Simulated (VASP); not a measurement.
# Which native defect does TiAs form most easily?, part 5 of 6

Wanted: a map of the native defects of TiAs, all in one supercell and at one level. The start is a cell from a database of measured crystal structures.

VASP 6.6.1, plane waves and PAW; the level of theory is named at each step.

So far, formation energy of the neutral defect (eV): step 8 (this defect's formation energies, 31 atoms, defect vacancy …) 2.43.

The database entry behind the starting cell differs from later determinations by our own check (an axis about 2.0 % long against later determinations), so it need not match the best structure at ambient conditions.

**9. Relaxing the defect, 31 atoms, defect As vacancy**

This step: PBEsol; plane waves and PAW (As, Ti) (VASP 6.6.1).

System of this step: Ti16As15. The cell holds 31 atoms: 15 As and 16 Ti. Its edges and angles: a = 7.197 Å, b = 7.197 Å, c = 11.961 Å, α = 90.0°, β = 90.0°, γ = 120.0°. It derives from TiAs. Nearest the centre at fractional (0.333, 0.167, 0.250): Ti28 at 2.61 Å, Ti20 at 2.61 Å, Ti29 at 2.61 Å, Ti21 at 2.61 Å, Ti22 at 2.61 Å, Ti30 at 2.61 Å, As1 at 3.60 Å, As2 at 3.60 Å.

Contents of INCAR:

```
SYSTEM = Ti16As15
PREC = Normal
ENCUT = 300
EDIFF = 1E-05
NELM = 120
ISMEAR = 1
SIGMA = 0.2
LREAL = Auto
ALGO = Fast
GGA = PS
NBANDS = 96
LASPH = .TRUE.
LORBIT = 11
LWAVE = .FALSE.
LCHARG = .TRUE.
KPAR = 4
NCORE = 2
IBRION = 2
NSW = 50
ISIF = 2
EDIFFG = -0.03
POTIM = 0.4
MAXMIX = 40
ISYM = 2
```

Contents of POSCAR:

```
Ti16As15
1.0
    7.1968045060      0.0000000000      0.0000000000
   -3.5984022530      6.2326155282      0.0000000000
    0.0000000000      0.0000000000     11.9612722151
As Ti
15 16
Direct
    0.3333333300      0.6666666700      0.2500000000
    0.8333333300      0.1666666700      0.2500000000
    0.8333333300      0.6666666700      0.2500000000
    0.1666666700      0.3333333300      0.7500000000
    0.1666666700      0.8333333300      0.7500000000
    0.6666666700      0.3333333300      0.7500000000
    0.6666666700      0.8333333300      0.7500000000
    0.0000000000      0.0000000000      0.5000000000
    0.0000000000      0.5000000000      0.5000000000
    0.5000000000      0.0000000000      0.5000000000
    0.5000000000      0.5000000000      0.5000000000
    0.0000000000      0.0000000000      0.0000000000
    0.0000000000      0.5000000000      0.0000000000
    0.5000000000      0.0000000000      0.0000000000
    0.5000000000      0.5000000000      0.0000000000
    0.3333333300      0.1666666700      0.8826302600
    0.3333333300      0.6666666700      0.8826302600
    0.8333333300      0.1666666700      0.8826302600
    0.8333333300      0.6666666700      0.8826302600
    0.1666666700      0.3333333300      0.3826302600
    0.1666666700      0.8333333300      0.3826302600
    0.6666666700      0.3333333300      0.3826302600
    0.6666666700      0.8333333300      0.3826302600
    0.3333333300      0.1666666700      0.6173697400
    0.3333333300      0.6666666700      0.6173697400
    0.8333333300      0.1666666700      0.6173697400
    0.8333333300      0.6666666700      0.6173697400
    0.1666666700      0.3333333300      0.1173697400
    0.1666666700      0.8333333300      0.1173697400
    0.6666666700      0.3333333300      0.1173697400
    0.6666666700      0.8333333300      0.1173697400
```

Contents of KPOINTS:

```
Automatic mesh
0
Gamma
4 4 2
0 0 0
```

PAW data sets: As and Ti (PBE family, release 64).

On the command line:

```sh
> mpirun -np 8 vasp_std
```

What it wrote:

```text
[... set-up lines as in an earlier step ...]
 entering main loop
       N       E                     dE             d eps       ncg     rms          rms(c)
DAV:   1     0.719503024582E+03    0.71950E+03   -0.33121E+04  1536   0.815E+02
DAV:   2    -0.111360117536E+03   -0.83086E+03   -0.79425E+03  1536   0.243E+02
DAV:   3    -0.264358253178E+03   -0.15300E+03   -0.14954E+03  2160   0.990E+01
DAV:   4    -0.271646019659E+03   -0.72878E+01   -0.72395E+01  2000   0.236E+01
DAV:   5    -0.271806834730E+03   -0.16082E+00   -0.16047E+00  1960   0.345E+00    0.592E+01
RMM:   6    -0.233200990583E+03    0.38606E+02   -0.18756E+02  1540   0.441E+01    0.834E+00
RMM:   7    -0.241820712901E+03   -0.86197E+01   -0.66852E+01  1647   0.162E+01    0.176E+01
RMM:   8    -0.237222369802E+03    0.45983E+01   -0.10356E+01  1564   0.105E+01    0.920E+00
RMM:   9    -0.237705079105E+03   -0.48271E+00   -0.41151E+00  1728   0.313E+00    0.979E+00
RMM:  10    -0.238096116392E+03   -0.39104E+00   -0.12307E+00  1790   0.237E+00    0.980E+00
RMM:  11    -0.238005097305E+03    0.91019E-01   -0.50359E-01  1645   0.177E+00    0.975E+00
RMM:  12    -0.237778321573E+03    0.22678E+00   -0.12259E+00  1791   0.332E+00    0.120E+01
RMM:  13    -0.237736711346E+03    0.41610E-01   -0.81032E-01  1733   0.236E+00    0.118E+01
RMM:  14    -0.237837700715E+03   -0.10099E+00   -0.32686E-01  1650   0.142E+00    0.115E+01
RMM:  15    -0.237751702517E+03    0.85998E-01   -0.10868E-01  1705   0.598E-01    0.107E+01
RMM:  16    -0.237645646283E+03    0.10606E+00   -0.26690E-02  1709   0.379E-01    0.999E+00
RMM:  17    -0.237170447736E+03    0.47520E+00   -0.32912E-01  2181   0.141E+00    0.799E+00
RMM:  18    -0.236954784424E+03    0.21566E+00   -0.12067E-01  1999   0.844E-01    0.649E+00
RMM:  19    -0.236679842020E+03    0.27494E+00   -0.30074E-01  2226   0.135E+00    0.445E+00
RMM:  20    -0.236539271402E+03    0.14057E+00   -0.16439E-01  2093   0.100E+00    0.319E+00
RMM:  21    -0.236433648474E+03    0.10562E+00   -0.20374E-01  2156   0.108E+00    0.149E+00
RMM:  22    -0.236405200424E+03    0.28448E-01   -0.79652E-02  1923   0.701E-01    0.649E-01
RMM:  23    -0.236399549480E+03    0.56509E-02   -0.32601E-02  1702   0.403E-01    0.167E-01
RMM:  25    -0.236400114723E+03   -0.10698E-03   -0.11854E-03  1693   0.901E-02    0.707E-02
RMM:  26    -0.236400136063E+03   -0.21340E-04   -0.32315E-04  1698   0.438E-02    0.558E-02
RMM:  27    -0.236400088022E+03    0.48041E-04   -0.65353E-05  1422   0.268E-02    0.368E-02
RMM:  28    -0.236400109517E+03   -0.21495E-04   -0.25737E-05  1178   0.162E-02    0.547E-02
RMM:  29    -0.236400070740E+03    0.38777E-04   -0.13678E-04  1618   0.345E-02    0.149E-02
RMM:  30    -0.236400070944E+03   -0.20496E-06   -0.16102E-05   974   0.823E-03
   1 F= -.23640007E+03 E0= -.23639926E+03  d E =-.236400E+03
 curvature:   0.00 expect dE= 0.000E+00 dE for cont linesearch  0.000E+00
 trial: gam= 0.00000 g(F)=  0.814E-01 g(S)=  0.000E+00 ort = 0.000E+00 (trialstep = 0.100E+01)
 search vector abs. value=  0.814E-01
 bond charge predicted
       N       E                     dE             d eps       ncg     rms          rms(c)
DAV:   1    -0.236463530555E+03   -0.63460E-01   -0.23732E+00  1696   0.352E+00    0.653E-01
RMM:   2    -0.236485040323E+03   -0.21510E-01   -0.12047E-01  1545   0.108E+00    0.118E+00
RMM:   3    -0.236468622309E+03    0.16418E-01   -0.34747E-02  1560   0.661E-01    0.599E-01
RMM:   4    -0.236468185230E+03    0.43708E-03   -0.12415E-02  1768   0.222E-01    0.437E-01
RMM:   5    -0.236467613731E+03    0.57150E-03   -0.18067E-03  1642   0.123E-01    0.488E-01
RMM:   6    -0.236464086502E+03    0.35272E-02   -0.85537E-03  1868   0.215E-01    0.221E-01
RMM:   7    -0.236464016906E+03    0.69596E-04   -0.98882E-04  1727   0.630E-02    0.180E-01
RMM:   8    -0.236463504141E+03    0.51276E-03   -0.30989E-03  1939   0.141E-01    0.380E-02
RMM:   9    -0.236463521357E+03   -0.17216E-04   -0.21135E-04  1661   0.291E-02    0.239E-02
RMM:  10    -0.236463521238E+03    0.11934E-06   -0.47198E-05  1258   0.148E-02
   2 F= -.23646352E+03 E0= -.23646268E+03  d E =-.634503E-01
[... from here on, the cycles between the ionic steps are left out ...]
   3 F= -.23648914E+03 E0= -.23648806E+03  d E =-.890714E-01
   4 F= -.23652251E+03 E0= -.23652101E+03  d E =-.333661E-01
   5 F= -.23654849E+03 E0= -.23654609E+03  d E =-.593476E-01
   6 F= -.23656402E+03 E0= -.23656152E+03  d E =-.155271E-01
   7 F= -.23657429E+03 E0= -.23657153E+03  d E =-.258028E-01
   8 F= -.23657969E+03 E0= -.23657729E+03  d E =-.539413E-02
   9 F= -.23657973E+03 E0= -.23657731E+03  d E =-.543506E-02
 curvature:  -1.62 expect dE=-0.208E-02 dE for cont linesearch -0.817E-06
 trial: gam= 0.30717 g(F)=  0.128E-02 g(S)=  0.000E+00 ort = 0.662E-04 (trialstep = 0.216E+01)
 search vector abs. value=  0.214E-02
 bond charge predicted
       N       E                     dE             d eps       ncg     rms          rms(c)
DAV:   1    -0.236580886979E+03   -0.11617E-02   -0.21349E-01  1584   0.109E+00    0.160E-01
RMM:   2    -0.236581948365E+03   -0.10614E-02   -0.14250E-02  1553   0.359E-01    0.199E-01
RMM:   3    -0.236581549179E+03    0.39919E-03   -0.37361E-03  1562   0.210E-01    0.166E-01
RMM:   4    -0.236581537157E+03    0.12022E-04   -0.10406E-03  1666   0.926E-02    0.120E-01
RMM:   5    -0.236581520560E+03    0.16597E-04   -0.44884E-04  1612   0.535E-02    0.117E-01
RMM:   6    -0.236581510788E+03    0.97718E-05   -0.11668E-04  1565   0.393E-02    0.129E-01
RMM:   7    -0.236581506712E+03    0.40761E-05   -0.53275E-05  1412   0.156E-02
  10 F= -.23658151E+03 E0= -.23657914E+03  d E =-.177890E-02
 trial-energy change:   -0.001779  1 .order   -0.001689   -0.002812   -0.000567
 step:   2.5828(harm=  2.7040)  dis= 0.01032  next Energy=  -236.581563 (dE=-0.184E-02)
 reached required accuracy - stopping structural energy minimisation
```

Run time: 3.6 min. Hardware: 8 MPI ranks of Intel Xeon Platinum 8259CL at 2.50GHz (Skylake/Cascade Lake), shared host; peak memory 1.8 GiB.

Parts of OUTCAR (step 9):

```text
   NELECT =     139.0000    total number of electrons

 E-fermi :   5.0113

 k-point     1 :       0.0000    0.0000    0.0000
  band No.  band energies     occupation
    ...
     68       4.8217      2.03778
     69       4.8618      1.95074
     70       4.8618      1.95073
     71       4.9848      1.22183
     72       4.9848      1.22181
     73       5.4195     -0.01398
     74       5.4195     -0.01398
     75       5.4729     -0.00523
     76       5.4729     -0.00523
     77       5.5153     -0.00212
    ...

  Total       -0.5098992     -0.5098992     -0.8079853      0.0000000      0.0000000      0.0000000
  in kB       -1.5226759     -1.5226759     -2.4128293      0.0000000      0.0000000      0.0000000
  external PRESSURE =      -1.8193937 kB  Pullay stress =       0.0000000 kB

 POSITION                                       TOTAL-FORCE (eV/Angst)
 -----------------------------------------------------------------------------------
     -0.00731      4.15086      2.99032         0.013782      0.007957     -0.000000
      5.39760      1.04721      2.99032        -0.000000     -0.015914     -0.000000
      3.60571      4.15086      2.99032        -0.013782      0.007957     -0.000000
      0.00972      2.07193      8.97095        -0.006986      0.004033     -0.000000
     -1.79920      5.20507      8.97095        -0.000000     -0.008066     -0.000000
      3.58868      2.07193      8.97095         0.006986      0.004033     -0.000000
      1.79920      5.19385      8.97095        -0.000000      0.000000     -0.000000
      0.01391      0.00803      5.93623         0.007410      0.004278     -0.008297
     -1.79920      3.11631      6.05698        -0.000000      0.000000      0.019773
      3.58449      0.00803      5.93623        -0.007410      0.004278     -0.008297
      1.79920      3.10024      5.93623        -0.000000     -0.008556     -0.008297
      0.01391      0.00803      0.04441         0.007410      0.004278      0.008297
     -1.79920      3.11631     11.88493        -0.000000      0.000000     -0.019773
      3.58449      0.00803      0.04441        -0.007410      0.004278      0.008297
      1.79920      3.10024      0.04441        -0.000000     -0.008556      0.008297
      1.79920      1.03877     10.58668        -0.000000      0.000000     -0.022880
      0.02797      4.17122     10.55364        -0.012814     -0.007398     -0.007670
      5.39760      1.00647     10.55364         0.000000      0.014797     -0.007670
      3.57043      4.17122     10.55364         0.012814     -0.007398     -0.007670
     -0.09392      2.13176      4.59347        -0.006502      0.003754      0.020438
     -1.79920      5.08540      4.59347        -0.000000     -0.007508      0.020438
      3.69232      2.13176      4.59347         0.006502      0.003754      0.020438
      1.79920      5.19385      4.58043        -0.000000      0.000000     -0.022559
      1.79920      1.03877      7.35523        -0.000000      0.000000      0.022880
[...]
-----------------------------------------------------------------------------------
    total drift:                               -0.000006      0.000003      0.000000

  FREE ENERGIE OF THE ION-ELECTRON SYSTEM (eV)
  ---------------------------------------------------
  free  energy   TOTEN  =      -236.5815067117 eV

  energy  without entropy=     -236.5744131358  energy(sigma->0) =     -236.57914219

[... 7 parts as in an earlier step ...]

[... 11 further parts left out ...]
```

This run has no spin polarisation. Its electron count is odd, so without a moment it is a metal by construction.

Step by step:

| step | energy less that of the first step (eV) | largest force (eV/Å) |
| --- | --- | --- |
| 1 | 0.0000 | 0.4999 |
| 2 | -0.0634 | 0.3370 |
| 3 | -0.0891 | 0.5301 |
| 4 | -0.1224 | 0.4060 |
| 5 | -0.1484 | 0.1722 |
| 6 | -0.1639 | 0.1328 |
| 7 | -0.1742 | 0.1042 |
| 8 | -0.1796 | 0.0993 |
| 9 | -0.1797 | 0.0852 |
| 10 | -0.1814 | 0.0229 |

The atoms that moved most (Å):

```csv
atom,dx,dy,dz,length
Ti20,-0.094,0.054,0.017,0.110
Ti28,-0.094,0.054,-0.017,0.110
Ti22,0.094,0.054,0.017,0.110
Ti30,0.094,0.054,-0.017,0.110
Ti29,0.000,-0.108,-0.017,0.110
Ti21,0.000,-0.108,0.017,0.110
As13,0.000,0.000,-0.076,0.076
As9,0.000,0.000,0.076,0.076
```

The relaxed structure:

```
As Ti
1.0
     7.19680    0.00000    0.00000
    -3.59840    6.23262    0.00000
     0.00000    0.00000   11.96127
As Ti
15 16
Direct
  0.33198 0.66599 0.25000
  0.83401 0.16802 0.25000
  0.83401 0.66599 0.25000
  0.16757 0.33243 0.75000
  0.16757 0.83513 0.75000
  0.66487 0.33243 0.75000
  0.66667 0.83333 0.75000
  0.00258 0.00129 0.49629
  0.00000 0.50000 0.50638
  0.49871 0.00129 0.49629
  0.49871 0.49742 0.49629
  0.00258 0.00129 0.00371
  0.00000 0.50000 0.99362
  0.49871 0.00129 0.00371
  0.49871 0.49742 0.00371
  0.33333 0.16667 0.88508
  0.33851 0.66926 0.88232
  0.83074 0.16149 0.88232
  0.83074 0.66926 0.88232
  0.15797 0.34203 0.38403
  0.15797 0.81593 0.38403
  0.68407 0.34203 0.38403
  0.66667 0.83333 0.38294
  0.33333 0.16667 0.61492
  0.33851 0.66926 0.61768
  0.83074 0.16149 0.61768
  0.83074 0.66926 0.61768
  0.15797 0.34203 0.11597
  0.15797 0.81593 0.11597
  0.68407 0.34203 0.11597
  0.66667 0.83333 0.11706
```

Numbers from this step:

```
electronic cycles       : 102
electrons               : 139
free energy (TOTEN)     : -236.5815 eV
energy at zero smearing : -236.5791 eV
Fermi energy            : 5.011 eV
```

Valence density in the ac plane at fractional y = 0.167, through the centre, with atoms of As and Ti within 0.45 Å of it. It is the smooth field of the valence electrons, not physical close to the nuclei.

Ten even steps from '0' (0.0 e/Å³) to '9' (1.1 e/Å³), each cell a mean:
```
23322111123332211112
22222355322222235532
11112599521111259952
11112466321111246642
22222111122222222222
23322111122332211112
23322111122332211112
22222222222222223322
11112588421111258852
11112598521111258842
22222233222222223322
33332111123333211112
33332111123333211112
23221100112222110111
11111000011111111111
11100000000111223322
21000000000012355553
21000000000012440044
21000000000012452254
11000000000011344442
11110000001111122221
12211000011221111111
23321100112332111111
34432111123443211112
```
Columns run along a (7.2 Å), rows up along c (12.0 Å). Atoms in or near the plane, at fractional coordinates: As at (0.83, 0.25), Ti at (0.33, 0.89), Ti at (0.83, 0.88), Ti at (0.33, 0.61), Ti at (0.83, 0.62).

The run ended after 10 ionic steps, 0.181 eV below its first step, once the forces on the free atoms met EDIFFG = -0.03.

The 6 first neighbours (Ti) lie 2.61 Å from the site in the perfect crystal and 2.71 Å on average after the relaxation (+3.7 %).

**10. Energies of this defect, 31 atoms, defect vacancy, element As**

This step: point defect, PBEsol; plane waves and PAW (VASP 6.6.1).

No new run; the numbers come from the runs before.

Numbers from this step:

* formation energy of the neutral defect: 3.632 eV

Formation energy:

```
formation energy (eV)  largest move (Å)
                3.632            0.1097
```

The formation energy is the energy of the relaxed defect cell less that of the perfect cell, with each removed atom booked to its reference and each added atom taken from it.

References, in eV an atom: As -5.112 (crystal R-3m) and Ti -8.282 (crystal P6_3/mmc). They were run at the supercell's cutoff and functional, without U, and count each element from its own phase.

(Part 5 of 6 ends here.)

[Lines on the potential files, build, host, timing and source positions are cut from VASP's logs without a mark.]

[Logs are printed without paths, hosts, clocks, repeated set-up lines and the standing remarks that a program may print on its own settings, such as how far it seeks lower states.]

[Hosts, paths, dates, database ids (printed as entryN), source tags and the programs' standing remarks are cut or masked in the printed files.]

[Runs that stopped without an error message from VASP are left out.]

[In band tables of VASP the shares of atoms and orbitals are scaled to a sum of 1 inside the atoms' spheres.]
